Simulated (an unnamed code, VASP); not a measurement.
# CrBr2 in two plane-wave programs

One calculation is typed for both programs; each brings its own data sets and cutoff. How far apart do they land? Other levels of theory on this material are compared in a session of their own.

Main program and level: unnamed code; plane waves, with VASP 6.6.1 beside it; single point at PBE and single point at r2SCAN.

## (1) The starting structure

The cell holds 3 atoms: 2 Br and 1 Cr. Cell: a = 4.168 Å, b = 4.168 Å, c = 18.016 Å, α = 90.0°, β = 90.0°, γ = 52.1°. It derives from CrBr2. As first built, before any earlier steps moved the atoms (in the runner's words): kind sheets cut from a layered crystal; sheets 1. Vacuum lies along c.

As a file:

```cif
data_structure
_symmetry_space_group_name_H-M 'P 1'
_symmetry_Int_Tables_number 1
_cell_length_a 4.1684
_cell_length_b 4.1684
_cell_length_c 18.0161
_cell_angle_alpha 90.000
_cell_angle_beta 90.000
_cell_angle_gamma 52.115
_cell_volume 247.06
loop_
_atom_site_label
_atom_site_type_symbol
_atom_site_fract_x
_atom_site_fract_y
_atom_site_fract_z
_atom_site_occupancy
Br1 Br 0.52609 0.52609 0.58371 1
Br2 Br 0.27981 0.27981 0.41629 1
Cr3 Cr 0.90295 0.90295 0.50000 1
```

## (2) VASP: single point, PBE

A single point gives forces, pressure and levels at one fixed geometry, so differences don't come from the geometry; what else differs is listed under the comparison.

Lines of VASP's logs that name or quote its potential files are left out.

The input, INCAR:

```
SYSTEM = CrBr2
PREC = Normal
ENCUT = 350
EDIFF = 1E-06
NELM = 120
ISMEAR = 0
SIGMA = 0.05
LREAL = .FALSE.
ALGO = Normal
GGA = PE
NBANDS = 17
ISPIN = 2
MAGMOM = 0 0 3
LMAXMIX = 4
LORBIT = 11
LWAVE = .FALSE.
LCHARG = .FALSE.
KPAR = 4
IDIPOL = 3
LDIPOL = .TRUE.
DIPOL = 0.5 0.5 0.5
LVHAR = .TRUE.
LVACPOTAV = .TRUE.
```

The input, POSCAR:

```
CrBr2
1.0
    4.1683699850      0.0000000000      0.0000000000
    2.5597016450      3.2898686630      0.0000000000
    0.0000000000      0.0000000000     18.0160793074
Br Cr
2 1
Direct
    0.5260881120      0.5260881120      0.5837052070
    0.2798100870      0.2798100870      0.4162947930
    0.9029490990      0.9029490990      0.5000000000
```

The input, KPOINTS:

```
Automatic mesh
0
Gamma
8 8 1
0 0 0
```

PAW data sets: Br and Cr (PBE family, release 64).

On the command line:

```
$ mpirun -np 4 vasp_std
```

Numbers of over 12 decimals in the logs are rounded to 6 here.

Output:

```text
[banner, memory and clock lines left out]
running    4 mpi-ranks, on    1 nodes
 distrk:  each k-point on    1 cores,    4 groups
 distr:  one band on    1 cores,    1 groups

 POSCAR found type information on POSCAR BrCr
 POSCAR found :  2 types and       3 ions
 LDA part: xc-table for (Slater+PW92), standard interpolation
 POSCAR, INCAR and KPOINTS ok, starting setup
 FFT: planning ... GRIDC
 FFT: planning ... GRID_SOFT
 FFT: planning ... GRID
 WAVECAR not read
 entering main loop
       N       E                     dE             d eps       ncg     rms          rms(c)
DAV:   1     0.142171541828E+03    0.14217E+03   -0.51169E+03  1428   0.618E+02
DAV:   2     0.918579636827E+01   -0.13299E+03   -0.12530E+03  1696   0.172E+02
DAV:   3    -0.139263107170E+02   -0.23112E+02   -0.22585E+02  2064   0.784E+01
DAV:   4    -0.147733465654E+02   -0.84704E+00   -0.84512E+00  1766   0.199E+01
DAV:   5    -0.147995916678E+02   -0.26245E-01   -0.26233E-01  2059   0.316E+00    0.109E+01
DAV:   6    -0.146476808287E+02    0.15191E+00   -0.94929E+00  2080   0.322E+01    0.901E+00
DAV:   7    -0.144485626008E+02    0.19912E+00   -0.73892E-01  2024   0.161E+01    0.461E+00
DAV:   8    -0.143615721906E+02    0.86990E-01   -0.20524E-01  2016   0.382E+00    0.215E+00
DAV:   9    -0.142797065139E+02    0.81866E-01   -0.48093E-02  2089   0.221E+00    0.786E-01
DAV:  10    -0.143855818289E+02   -0.10588E+00   -0.13502E-02  1926   0.860E-01    0.428E-01
DAV:  11    -0.145122329184E+02   -0.12665E+00   -0.32543E-02  1659   0.739E-01    0.312E-01
DAV:  12    -0.146057151731E+02   -0.93482E-01   -0.23283E-02  1816   0.732E-01    0.162E-01
DAV:  13    -0.146610413116E+02   -0.55326E-01   -0.76538E-03  1767   0.326E-01    0.957E-02
DAV:  14    -0.146884607139E+02   -0.27419E-01   -0.35462E-03  1816   0.220E-01    0.347E-02
[...]
DAV:  19    -0.146895466141E+02   -0.85252E-04   -0.92515E-06  1783   0.117E-02    0.172E-03
DAV:  20    -0.146895820891E+02   -0.35475E-04   -0.29912E-06  1722   0.738E-03    0.119E-03
DAV:  21    -0.146895981802E+02   -0.16091E-04   -0.77184E-07  1602   0.383E-03    0.757E-04
DAV:  22    -0.146896119504E+02   -0.13770E-04   -0.11997E-06  1502   0.423E-03    0.493E-04
DAV:  23    -0.146896146723E+02   -0.27219E-05   -0.31628E-07  1534   0.240E-03    0.295E-04
DAV:  24    -0.146896162557E+02   -0.15833E-05   -0.80774E-08  1449   0.156E-03    0.157E-04
DAV:  25    -0.146896177860E+02   -0.15303E-05   -0.10270E-07  1469   0.139E-03    0.138E-04
DAV:  26    -0.146896182263E+02   -0.44028E-06   -0.40586E-08  1551   0.987E-04
|                                                                             |
|           W    W    AA    RRRRR   N    N  II  N    N   GGGG   !!!           |
|           W    W   A  A   R    R  NN   N  II  NN   N  G    G  !!!           |
|           W    W  A    A  R    R  N N  N  II  N N  N  G       !!!           |
|           W WW W  AAAAAA  RRRRR   N  N N  II  N  N N  G  GGG   !            |
|           WW  WW  A    A  R   R   N   NN  II  N   NN  G    G                |
|           W    W  A    A  R    R  N    N  II  N    N   GGGG   !!!           |
|                                                                             |
|     Did not find any points to average over, which means that no vacuum     |
|     field-free region was found. Please increase the size of  your cell     |
|     in the dimension of the dipole correction to obtain accurate            |
|     workfunction values.                                                    |
|                                                                             |

   1 F= -.14689618E+02 E0= -.14689618E+02  d E =-.899979E-13  mag=     4.0000
```

OUTCAR, selected parts (step 2):

```text
ion  position               nearest neighbor table
   1  0.526  0.526  0.584-   3 2.55   3 2.55
   2  0.280  0.280  0.416-   3 2.55   3 2.55
   3  0.903  0.903  0.500-   2 2.55   2 2.55   1 2.55   1 2.55

  LATTYP: Found a base centered orthorhombic cell.
 ALAT       =     3.6621099994
 B/A-ratio  =     2.0450882145
 C/A-ratio  =     4.9195898840

 Subroutine GETGRP returns: Found  4 space group operations
 (whereof  2 operations were pure point group operations)

The static configuration has the point symmetry C_1h.
 The point group associated with its full space group is C_2h.

 Found     21 irreducible k-points:

   k-points           NKPTS =     21   k-points in BZ     NKDIM =     21   number of bands    NBANDS=     17

   dimension x,y,z NGX =    20 NGY =   20 NGZ =   84
   dimension x,y,z NGXF=    40 NGYF=   40 NGZF=  168

   ENCUT  =  350.0 eV  25.72 Ry    5.07 a.u.   6.36  6.36 27.48*2*pi/ulx,y,z

   NELECT =      20.0000    total number of electrons

 k-points in reciprocal lattice and weights: Automatic mesh
   0.00000000  0.00000000  0.00000000       0.016
   0.12500000  0.00000000  0.00000000       0.062
   0.25000000  0.00000000  0.00000000       0.062
   0.37500000  0.00000000  0.00000000       0.062
   0.50000000  0.00000000  0.00000000       0.031
   0.12500000  0.12500000  0.00000000       0.031
   0.25000000  0.12500000  0.00000000       0.062
   0.37500000  0.12500000  0.00000000       0.062
   0.50000000  0.12500000  0.00000000       0.062
[...]
-0.37500000  0.37500000  0.00000000       0.031
   0.50000000  0.50000000  0.00000000       0.016

 dipolmoment           0.000000      0.000000      0.000001 electrons x Angstroem

 average (electrostatic) potential at core
       1 -68.8173       2 -68.8175       3 -50.8626

 E-fermi :  -2.4268

 spin component 1
 k-point     1 :       0.0000    0.0000    0.0000
  band No.  band energies     occupation
    ...
      8      -5.0365      1.00000
      9      -4.1257      1.00000
     10      -3.6952      1.00000
     11      -3.5596      1.00000
     12      -2.7273      1.00000
     13      -1.6767      0.00000
     14       0.2904      0.00000
     15       1.1434      0.00000
     16       2.1025      0.00000
     17       2.2963      0.00000

 k-point     2 :       0.1250    0.0000    0.0000
  band No.  band energies     occupation
    ...
      8      -5.2623      1.00000
      9      -3.8516      1.00000
     10      -3.6565      1.00000
     11      -3.4462      1.00000
     12      -2.8297      1.00000
     13      -1.9605      0.00000
     14       0.7981      0.00000
     15       1.6059      0.00000
     16       2.3125      0.00000
     17       2.4902      0.00000

 k-point     3 :       0.2500    0.0000    0.0000
  band No.  band energies     occupation
    ...
      8      -5.4250      1.00000
      9      -3.6936      1.00000
     10      -3.6360      1.00000
     11      -3.3266      1.00000
     12      -2.9199      1.00000
     13      -2.1065      0.00000
     14       1.6773      0.00000
     15       2.0180      0.00000
     16       2.8307      0.00000
     17       2.8866      0.00000

 k-point     4 :       0.3750    0.0000    0.0000
  band No.  band energies     occupation
    ...
      8      -5.5770      1.00000
      9      -3.7502      1.00000
     10      -3.6567      1.00000
     11      -3.4268      1.00000
     12      -2.7647      1.00000
     13      -1.8746      0.00000
     14       1.5490      0.00000
     15       1.7830      0.00000
     16       3.5300      0.00000
     17       3.6925      0.00000

 k-point     5 :       0.5000    0.0000    0.0000
  band No.  band energies     occupation
    ...
      8      -5.5545      1.00000
      9      -3.8211      1.00000
     10      -3.7044      1.00000
     11      -3.4628      1.00000
     12      -2.6844      1.00000
     13      -1.7143      0.00000
     14       1.3211      0.00000
     15       1.5866      0.00000
     16       3.9323      0.00000
     17       4.2811      0.00000

 k-point     6 :       0.1250    0.1250    0.0000
  band No.  band energies     occupation
    ...
      8      -5.1112      1.00000
      9      -4.1286      1.00000
     10      -3.6511      1.00000
     11      -3.3411      1.00000
     12      -2.9035      1.00000
     13      -1.6887      0.00000
     14       0.6117      0.00000
     15       1.7174      0.00000
     16       2.1959      0.00000
     17       2.4509      0.00000

  Total       -0.1855855     -0.3623305     -0.3294256      0.1135812     -0.0684902     -0.1400686
  in kB       -1.2035092     -2.3496889     -2.1363030      0.7365664     -0.4441546     -0.9083353
  external PRESSURE =      -1.8965004 kB  Pullay stress =       0.0000000 kB

  energy-cutoff  :      350.00
  volume of cell :      247.06
      direct lattice vectors                 reciprocal lattice vectors
     4.168369985  0.000000000  0.000000000     0.239901929 -0.186657106  0.000000000
     2.559701645  3.289868663  0.000000000     0.000000000  0.303963502  0.000000000
     0.000000000  0.000000000 18.016079307     0.000000000  0.000000000  0.055505972

 POSITION                                       TOTAL-FORCE (eV/Angst)
 -----------------------------------------------------------------------------------
      3.53956      1.73076     10.51608        -0.046548     -0.022761     -0.091732
      1.88258      0.92054      7.50000         0.046548      0.022761      0.091732
      6.07511      2.97058      9.00804         0.000000      0.000000     -0.000000
 -----------------------------------------------------------------------------------
    total drift:                                0.000129      0.000063      0.000064

  FREE ENERGIE OF THE ION-ELECTRON SYSTEM (eV)
  ---------------------------------------------------
  free  energy   TOTEN  =       -14.6896182263 eV

  energy  without entropy=      -14.6896182263  energy(sigma->0) =      -14.68961823

 vacuum level on the upper side and lower side of the slab         2.414         2.414

 total charge
# of ion       s       p       d       tot
------------------------------------------
    1        1.610   3.243   0.020   4.873
    2        1.610   3.243   0.020   4.873
    3        0.280   0.306   4.244   4.829
--------------------------------------------------
tot          3.500   6.792   4.283  14.576

 magnetization (x)
# of ion       s       p       d       tot
------------------------------------------
    1        0.001  -0.035   0.009  -0.025
    2        0.001  -0.035   0.009  -0.025
    3        0.058   0.033   3.666   3.758
--------------------------------------------------
tot          0.060  -0.036   3.684   3.707

[... 6 further parts left out ...]
```

[end of part 1 of 2]

[Lines on the potential files, build, host, timing and source positions are cut from VASP's logs without a mark.]

[Logs are printed without paths, hosts, clocks, repeated set-up lines and the standing remarks that a program may print on its own settings, such as how far it seeks lower states.]

[Hosts, paths, dates, database ids (printed as entryN), source tags and the programs' standing remarks are cut or masked in the printed files.]
